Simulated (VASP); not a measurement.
**MnSe under changes of volume**

One of the cells (20.851 Å³/atom); the others are scaled copies at fixed shape and fractional positions:

```
CELL_PARAMETERS angstrom
0.00000 2.75240 2.75240
2.75240 0.00000 2.75240
2.75240 2.75240 0.00000
ATOMIC_POSITIONS crystal
Se 0.50000 0.50000 0.50000
Mn 0.00000 0.00000 0.00000
```

The cell is a database's computed one.

* Program: VASP 6.6.1
* Functional: PBE
* Potentials or basis: VASP PAW PBE potentials, release 64 (Se, Mn_pv)
* Cutoff: 520 eV
* k mesh: 8 × 8 × 8
* Occupations: fermi-dirac, width 0.05 eV
* Spin: collinear spin, ferromagnetic start
* Starting moments: [0.0, 4.0] μB

```csv
volume (Å³/atom),energy over the lowest point (meV/atom),pressure (GPa),moment (μB per cell)
19.216,?,?,?
19.625,0.00,0.0,4.67
20.034,1.73,-1.4,4.68
20.851,14.41,-3.3,4.74
21.260,23.94,-4.1,4.79
21.669,35.10,-4.7,4.83
```

Q: What does the run at 19.216 Å³/atom give?

A: Energy over the lowest point 2.20 meV/atom; pressure 1.5 GPa; moment 4.64 μB per cell.

Worked out: A Birch-Murnaghan fit of order 3 (a polynomial in V^(-2/3)) to the other rows has its minimum at 19.64 Å³/atom with B0 = V·E''(V) = 76 GPa (rough, since the energies scatter). It gives 2.33 meV/atom at 19.216 Å³/atom, against the run's 2.20, and -dE/dV = 1.8 GPa, against 1.5. 

Energies are extrapolated to zero smearing.

Caveats: a cell with one magnetic atom can't hold antiferromagnetic order, which such compounds often take.

Timing: 6 timed runs behind this (PBE equation of state; inputs of 2 atoms) took 37 to 55 s of wall time each (median 48 s), on one MPI rank of Intel Xeon Platinum 8488C (Sapphire Rapids). Launch command: `mpirun -np 1 vasp_std > vasp.out`. The hosts were shared with other jobs, which can slow a run.
